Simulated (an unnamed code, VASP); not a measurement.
This is a calculation of TaWC2 for VASP 6.6.1.

File INCAR:

```
SYSTEM = TaWC2
ALGO = Normal ; EDIFF = 1E-6
ENCUT = 520 ; GGA = PS
ISIF = 2 ; ISMEAR = -1
LASPH = .TRUE. ; LCHARG = .TRUE.
LELF = .TRUE. ; LREAL = .FALSE.
LVHAR = .TRUE. ; LWAVE = .FALSE.
NBANDS = 24 ; NELM = 80
PREC = Accurate ; SIGMA = 0.05
```

The input KPOINTS:

```
k-points
0
G
  10 10 10
  0 0 0
```

POSCAR

```
TaWC2
1.0
    1.5718551461      0.9075109917      5.1016196719
   -1.5718551461      0.9075109917      5.1016196719
    0.0000000000     -1.8150219835      5.1016196719
W Ta C
1 1 2
Direct
    0.0000000000      0.0000000000      0.0000000000
    0.5000000000      0.5000000000      0.5000000000
    0.2509330000      0.2509330000      0.2509330000
    0.7490670000      0.7490670000      0.7490670000
```

Potentials or basis: VASP PAW PBE potentials, release 64 (W_sv, Ta_pv, C).

Command:

```sh
$ cat potpaw_PBE.64/W_sv/POTCAR potpaw_PBE.64/Ta_pv/POTCAR potpaw_PBE.64/C/POTCAR > POTCAR
$ mpirun -np 1 vasp_std > vasp.out
```

Problem. Set up the same calculation for the unnamed code. Potentials there: unnamed-code PAW.

Solution. As run (the cutoff follows the program's own potentials):

Contents of input.yaml:

```yaml
crystal:
  lattice:
    - [1.5718551461, 0.9075109917, 5.1016196719]
    - [-1.5718551461, 0.9075109917, 5.1016196719]
    - [0.0, -1.8150219835, 5.1016196719]
  atoms:
    - { symbol: W, position: [0.0, 0.0, 0.0] }
    - { symbol: Ta, position: [0.5, 0.5, 0.5] }
    - { symbol: C, position: [0.250933, 0.250933, 0.250933] }
    - { symbol: C, position: [0.749067, 0.749067, 0.749067] }
hamiltonian:
  xc: pbesol
  pseudopotentials: { kind: paw }
kpoints:
  mp_grid: { grid: [10, 10, 10] }
scf:
  occupations: { method: fermi_dirac, width: 0.05 }
output:
  forces: true
  stress: true
  eigenvalues: true
```

Potentials or basis: unnamed-code PAW.

Launch:

```sh
$ dft run input.yaml --threads 1 --pin off --max-ram 3584MiB --backend cpu --events-out ev --progress --plain --runs-dir out
```

Both were run:

|  | VASP | unnamed code | unnamed code less VASP |
| --- | --- | --- | --- |
| gap on the k mesh at the Fermi level (eV) | none | none | - |
| pressure (GPa) | -10.0 | -10.8 | -0.83 |
| largest component of the traceless stress (GPa) | 0.09 | 0.07 | -0.027 |
| rms of the force components (eV/Å) | 0.037 | 0.033 | -0.0039 |

Atom by atom the forces differ by 0.004 eV/Å (rms over components). A gap of «none» marks a metal or a gap that the smearing closes. The two sets of potentials don't hold the same shells in valence.

Caveats: the PAW data sets were made with another functional, which shifts forces and pressure a little (VASP); the pressure holds a Pulay correction of +0.3 GPa for the finite cutoff (unnamed code); the PAW data sets come from PBE, with cores solved anew for the run's functional, which leaves a small shift of forces and pressure (unnamed code). The runs have no spin-orbit coupling, so splittings on Ta, W are missing.

Time and hardware:

|  | VASP | unnamed code |
| --- | --- | --- |
| wall time | not given | 3.5 s |
| run on | 1 core | 1 thread |
| processor | Intel Xeon Platinum 8488C (Sapphire Rapids) | Intel Xeon at 2.3 GHz |
| launch command | `mpirun -np 1 vasp_std > vasp.out` | `dft run input.yaml --threads 1 --pin off --max-ram 3584MiB --backend cpu --events-out ev --progress --plain --runs-dir out` |

Each time is that of a single run on a host shared with other jobs, which can slow it. A time includes anything else that the run computed. The unnamed code was a development build. These times show the scale of the cost.
